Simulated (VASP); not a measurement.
# Cs2AgSbBr6 (Fm-3m) in VASP: a series of runs, part 2 of 2

VASP 6.6.1. Earlier steps stand in the parts before.

### Step 3. Band structure, r2SCAN

Contents of INCAR:

```
PREC     = Accurate       # precision mode
ENCUT    = 520            # plane-wave cutoff, eV
EDIFF    = 1E-7           # SCF threshold, eV
ISMEAR   = 0              # smearing method
SIGMA    = 0.03           # smearing width, eV
LREAL    = F              # projectors in reciprocal space
LASPH    = T              # aspherical terms in the spheres
NELM     = 80             # most SCF steps
ALGO     = Normal         # electronic algorithm
ISIF     = 2              # what is computed and relaxed
LWAVE    = F              # write WAVECAR
LCHARG   = F              # write CHGCAR
LMAXMIX  = 4              # l up to which the mixer works
METAGGA  = R2SCAN         # meta-GGA
LMIXTAU  = T            
NBANDS   = 49             # bands
KPAR     = 4
```

Contents of KPOINTS:

```
regular mesh
0
Gamma
  4 4 4
```

Contents of POSCAR:

```
Cs2AgSbBr6                              
1.0
    0.0000000000      5.5420495213      5.5420495213
    5.5420495213      0.0000000000      5.5420495213
    5.5420495213      5.5420495213      0.0000000000
  Cs              Ag              Sb              Br            
     2     1     1     6
Direct
     0.7500000000000000    0.7500000000000000    0.7500000000000000
     0.2500000000000000    0.2500000000000000    0.2500000000000000
     0.5000000000000000    0.5000000000000000    0.5000000000000000
     0.0000000000000000    0.0000000000000000    0.0000000000000000
     0.7485775374942776    0.2514224625057224    0.2514224625057224
     0.2514224625057224    0.2514224625057224    0.7485775374942776
     0.2514224625057224    0.7485775374942776    0.7485775374942776
     0.2514224625057224    0.7485775374942776    0.2514224625057224
     0.7485775374942776    0.2514224625057224    0.7485775374942776
     0.7485775374942776    0.7485775374942776    0.2514224625057224
```

KPOINTS_OPT is that of step 2.

Potentials or basis: VASP PAW PBE potentials, release 64 (Cs_sv, Ag, Sb, Br).

The run is started by

```sh
cat potpaw_PBE.64/Cs_sv/POTCAR potpaw_PBE.64/Ag/POTCAR potpaw_PBE.64/Sb/POTCAR potpaw_PBE.64/Br/POTCAR > POTCAR
mpirun -np 4 vasp_std > vasp.out
```

OUTCAR:

```text
PREC = Accurate
   ENCUT = 520
   EDIFF = 1E-7
   ISMEAR = 0
   LREAL = F
   LASPH = T
   NELM = 80
   ISIF = 2
   METAGGA = R2SCAN

 ion  position               nearest neighbor table
   1  0.750  0.750  0.750-
   2  0.250  0.250  0.250-
   3  0.500  0.500  0.500-   5 2.76   6 2.76   7 2.76   8 2.76   9 2.76  10 2.76
   4  0.000  0.000  0.000-   5 2.79   6 2.79   7 2.79   8 2.79   9 2.79  10 2.79
   5  0.749  0.251  0.251-   3 2.76   4 2.79
   6  0.251  0.251  0.749-   3 2.76   4 2.79
   7  0.251  0.749  0.749-   3 2.76   4 2.79
   8  0.251  0.749  0.251-   3 2.76   4 2.79
   9  0.749  0.251  0.749-   3 2.76   4 2.79
  10  0.749  0.749  0.251-   3 2.76   4 2.79

  LATTYP: Found a face centered cubic cell.
 ALAT       =    11.0840990426

  Lattice vectors:

 A1 = (   0.0000000000,   5.5420495213,   5.5420495213)
 A2 = (   5.5420495213,   0.0000000000,   5.5420495213)
 A3 = (   5.5420495213,   5.5420495213,   0.0000000000)

Analysis of symmetry for initial positions (statically):
=====================================================================
 Subroutine PRICEL returns:
 Original cell was already a primitive cell.

 Routine SETGRP: Setting up the symmetry group for a
 face centered cubic supercell.

 Subroutine GETGRP returns: Found 48 space group operations
 (whereof 48 operations were pure point group operations)
 out of a pool of 48 trial point group operations.

The static configuration has the point symmetry O_h .

Analysis of symmetry for dynamics (positions and initial velocities):
=====================================================================
 Subroutine PRICEL returns:
 Original cell was already a primitive cell.

 Routine SETGRP: Setting up the symmetry group for a
 face centered cubic supercell.

 Subroutine GETGRP returns: Found 48 space group operations
 (whereof 48 operations were pure point group operations)
 out of a pool of 48 trial point group operations.

The dynamic configuration has the point symmetry O_h .

 Subroutine INISYM returns: Found 48 space group operations
 (whereof 48 operations are pure point group operations),
 and found     1 'primitive' translations

----------------------------------------------------------------------------------------

                                     Primitive cell

  volume of cell :     340.4405

  direct lattice vectors                    reciprocal lattice vectors
     0.000000000  5.542049521  5.542049521    -0.090219331  0.090219331  0.090219331
     5.542049521  0.000000000  5.542049521     0.090219331 -0.090219331  0.090219331
     5.542049521  5.542049521  0.000000000     0.090219331  0.090219331 -0.090219331

  length of vectors
     7.837641596  7.837641596  7.837641596     0.156264465  0.156264465  0.156264465

  position of ions in fractional coordinates (direct lattice)
     0.750000000  0.750000000  0.750000000
     0.250000000  0.250000000  0.250000000
     0.500000000  0.500000000  0.500000000
     0.000000000  0.000000000  0.000000000
     0.748577537  0.251422463  0.251422463
[... 50 lines left out ...]
  0.250000  0.250000  0.000000      6.000000
  0.500000  0.250000  0.000000     24.000000
 -0.250000  0.250000  0.000000     12.000000
  0.500000  0.500000  0.000000      3.000000
 -0.250000  0.500000  0.250000      6.000000
   k-points           NKPTS =      8   k-points in BZ     NKDIM =      8   number of bands    NBANDS=     49
   number of dos      NEDOS =    301   number of ions     NIONS =     10
   total plane-waves  NPLWV = 216000
   dimension x,y,z NGX =    60 NGY =   60 NGZ =   60
   dimension x,y,z NGXF=   120 NGYF=  120 NGZF=  120
   ions per type =               2   1   1   6
   NGX,Y,Z   is equivalent  to a cutoff of  12.73, 12.73, 12.73 a.u.
   NGXF,Y,Z  is equivalent  to a cutoff of  25.45, 25.45, 25.45 a.u.
 SYSTEM =  unknown system
   PREC   = accura    normal or accurate (medium, high low for compatibility)
   ISTART =      0    job   : 0-new  1-cont  2-samecut
   ICHARG =      2    charge: 1-file 2-atom 10-const
   ISPIN  =      1    spin polarized calculation?
   LNONCOLLINEAR =      F non collinear calculations
   LSORBIT =      F    spin-orbit coupling
   LASPH  =      T    aspherical Exc in radial PAW
   ENCUT  =  520.0 eV  38.22 Ry    6.18 a.u.  14.57 14.57 14.57*2*pi/ulx,y,z
   NELM   =     80;   NELMIN=  2; NELMDL= -5     # of ELM steps
   EDIFF  = 0.1E-06   stopping-criterion for ELM
   LREAL  =      F    real-space projection
   EDIFFG = 0.1E-05   stopping-criterion for IOM
   NSW    =      0    number of steps for IOM
   IBRION =     -1    ionic relax: 0-MD 1-quasi-New 2-CG
   NFREE  =      0    steps in history (QN), initial steepest desc. (CG)
   ISIF   =      2    stress and relaxation
   ISYM   =      2    0-nonsym 1-usesym 2-fastsym
   POTIM  = 0.5000    time-step for ionic-motion
   TEBEG  =    0.0;   TEEND  =   0.0 temperature during run
   PSTRESS=    0.0 pullay stress
   NELECT =      76.0000    total number of electrons
   NUPDOWN=      -1.0000    fix difference up-down
   EMIN   =  10.00;   EMAX   =-10.00  energy-range for DOS
   EFERMI =   0.00;   METHOD = LEGACY
   ISMEAR =     0;   SIGMA  =   0.03  broadening in eV -4-tet -1-fermi 0-gaus
   EFERMI_NEDOS =   21; number of points for ismear=-14 and -15
   IALGO  =     38    algorithm
   IMIX   =      4    mixing-type and parameters
     AMIX     =   0.40;   BMIX     =  1.00
     AMIX_MAG =   1.60;   BMIX_MAG =  1.00
  volume/ion in A,a.u.               =      34.04       229.74
  Fermi-wavevector in a.u.,A,eV,Ry     =   0.993114  1.876713 13.419083  0.986275
  Thomas-Fermi vector in A             =   2.124973
   LORBIT       =      0    0 simple, 1 ext, 2 COOP (PROOUT), +10 PAW based schemes
   METAGGA = R2SCAN    functional components
   LHFCALC =     F    Hartree Fock is set to
   AEXX    =    0.0000 exact exchange contribution
   IVDW    =     0    specifies the selected vdW correction
   LEPSILON=     F    determine dielectric tensor
   LRPA    =     F    only Hartree local field effects (RPA)
 non-spin polarized calculation
 Gauss-broadening in eV      SIGMA  =   0.03
  energy-cutoff  :      520.00
  volume of cell :      340.44
 maximum number of plane-waves:      9257
 NGX is ok and might be reduce to    60
   NGX = 29   NGY = 29   NGZ = 29

 number of electron      75.9999998 magnetization

 Free energy of the ion-electron system (eV)
  ---------------------------------------------------
  ext. energy  EPLUGINS =         0.00000000
  ---------------------------------------------------
  free energy    TOTEN  =      -189.07510267 eV

  energy without entropy =     -189.07510267  energy(sigma->0) =     -189.07510267

 E-fermi :   1.9610     XC(G=0):  -8.7053

 val. band max:        1.7672670877   @ k =   0.5000   0.5000   0.0000
 cond. band min:       2.7646077480   @ k =   0.5000   0.0000   0.0000
 fundamental gap:      0.9973406602
 Fermi energy:         1.9609631747

 k-point     1 :       0.0000    0.0000    0.0000
  band No.  band energies     occupation
      1     -20.0068      2.00000
      2     -19.9979      2.00000
      3     -14.0955      2.00000
      4     -13.5182      2.00000
      5     -13.5182      2.00000
      6     -13.5182      2.00000
[... 405 lines left out ...]
     48       7.9675      0.00000
     49       8.2762      0.00000

------------------------ aborting loop because EDIFF is reached ----------------------------------------

  FORCE on cell =-STRESS in cart. coord.  units (eV):
  Direction    XX          YY          ZZ          XY          YZ          ZX
  --------------------------------------------------------------------------------------
  -------------------------------------------------------------------------------------
  Total        2.3170822      2.3170822      2.3170822     -0.0000000     -0.0000000      0.0000000
  in kB       10.9046270     10.9046270     10.9046270     -0.0000000     -0.0000000      0.0000000
  external PRESSURE =      10.9046270 kB  Pullay stress =       0.0000000 kB

 VOLUME and BASIS-vectors are now :
 -----------------------------------------------------------------------------
  energy-cutoff  :      520.00
  volume of cell :      340.44
      direct lattice vectors                 reciprocal lattice vectors
     0.000000000  5.542049521  5.542049521    -0.090219331  0.090219331  0.090219331
     5.542049521  0.000000000  5.542049521     0.090219331 -0.090219331  0.090219331
     5.542049521  5.542049521  0.000000000     0.090219331  0.090219331 -0.090219331

 POSITION                                       TOTAL-FORCE (eV/Angst)
 -----------------------------------------------------------------------------------
      8.31307      8.31307      8.31307         0.000000      0.000000      0.000000
      2.77102      2.77102      2.77102         0.000000      0.000000      0.000000
      5.54205      5.54205      5.54205         0.000000      0.000000      0.000000
      0.00000      0.00000      0.00000         0.000000      0.000000      0.000000
      2.78679      5.54205      5.54205        -0.099257      0.000000      0.000000
      5.54205      5.54205      2.78679         0.000000      0.000000     -0.099257
      8.29731      5.54205      5.54205         0.099257      0.000000      0.000000
      5.54205      2.78679      5.54205         0.000000     -0.099257      0.000000
      5.54205      8.29731      5.54205         0.000000      0.099257      0.000000
      5.54205      5.54205      8.29731         0.000000      0.000000      0.099257
 -----------------------------------------------------------------------------------
    total drift:                                0.000000      0.000000      0.000000

  FREE ENERGIE OF THE ION-ELECTRON SYSTEM (eV)
  ---------------------------------------------------
  free  energy   TOTEN  =      -189.0751026703 eV

  energy  without entropy=     -189.0751026703  energy(sigma->0) =     -189.07510267
```

It took 30 min on 4 MPI ranks of Intel Xeon 6975P-C (Granite Rapids), shared host; peak memory 0.75 GiB.

Results:

* Free energy: -189.0751 eV
* Pressure: 1.1 GPa
* Largest force: 0.099 eV/Å
* Band gap on the k mesh: 1.00 eV, indirect (least direct gap 2.27 eV)
* Band gap along the path: 1.00 eV, indirect (least direct gap 2.18 eV)

Forces on the atoms (eV/Å):
```
Cs   0.000  0.000  0.000
Cs   0.000  0.000  0.000
Ag   0.000  0.000  0.000
Sb   0.000  0.000  0.000
Br  -0.099  0.000  0.000
Br   0.000  0.000 -0.099
Br   0.099  0.000  0.000
Br   0.000 -0.099  0.000
Br   0.000  0.099  0.000
Br   0.000  0.000  0.099
```

Levels at the corners of the path, in eV from the valence-band top:
```tsv
point	band 34	band 35	band 36	band 37	band 38	band 39	band 40	band 41	band 42	band 43
Γ	-1.78	-1.78	-1.78	-1.16	-1.16	2.00	2.00	2.00	3.89	4.44
X	-2.12	-2.12	-1.80	-1.17	0.00	2.46	2.46	2.79	4.64	5.45
X	-2.12	-2.12	-1.80	-1.17	0.00	2.46	2.46	2.79	4.64	5.45
W	-2.12	-2.05	-2.05	-1.78	-0.13	2.40	2.65	2.65	5.49	5.96
W	-2.12	-2.05	-2.05	-1.78	-0.13	2.40	2.65	2.65	5.49	5.96
K	-2.14	-2.10	-1.97	-1.52	-0.24	2.05	2.71	2.98	5.32	5.62
K	-2.14	-2.10	-1.97	-1.52	-0.24	2.05	2.71	2.98	5.32	5.62
Γ	-1.78	-1.78	-1.78	-1.16	-1.16	2.00	2.00	2.00	3.89	4.44
Γ	-1.78	-1.78	-1.78	-1.16	-1.16	2.00	2.00	2.00	3.89	4.44
L	-2.12	-2.12	-1.77	-1.77	-1.43	1.00	3.40	3.40	5.18	5.29
L	-2.12	-2.12	-1.77	-1.77	-1.43	1.00	3.40	3.40	5.18	5.29
U	-2.14	-2.10	-1.97	-1.52	-0.24	2.05	2.71	2.98	5.32	5.62
U	-2.14	-2.10	-1.97	-1.52	-0.24	2.05	2.71	2.98	5.32	5.62
W	-2.12	-2.05	-2.05	-1.78	-0.13	2.40	2.65	2.65	5.49	5.96
W	-2.12	-2.05	-2.05	-1.78	-0.13	2.40	2.65	2.65	5.49	5.96
L	-2.12	-2.12	-1.77	-1.77	-1.43	1.00	3.40	3.40	5.18	5.29
L	-2.12	-2.12	-1.77	-1.77	-1.43	1.00	3.40	3.40	5.18	5.29
K	-2.14	-2.10	-1.97	-1.52	-0.24	2.05	2.71	2.98	5.32	5.62
U	-2.14	-2.10	-1.97	-1.52	-0.24	2.05	2.71	2.98	5.32	5.62
X	-2.12	-2.12	-1.80	-1.17	0.00	2.46	2.46	2.79	4.64	5.45
```

Caveat: the PAW data sets were made with another functional, which shifts forces and pressure a little; spin-orbit coupling is left out, which moves the levels of the heavy elements.
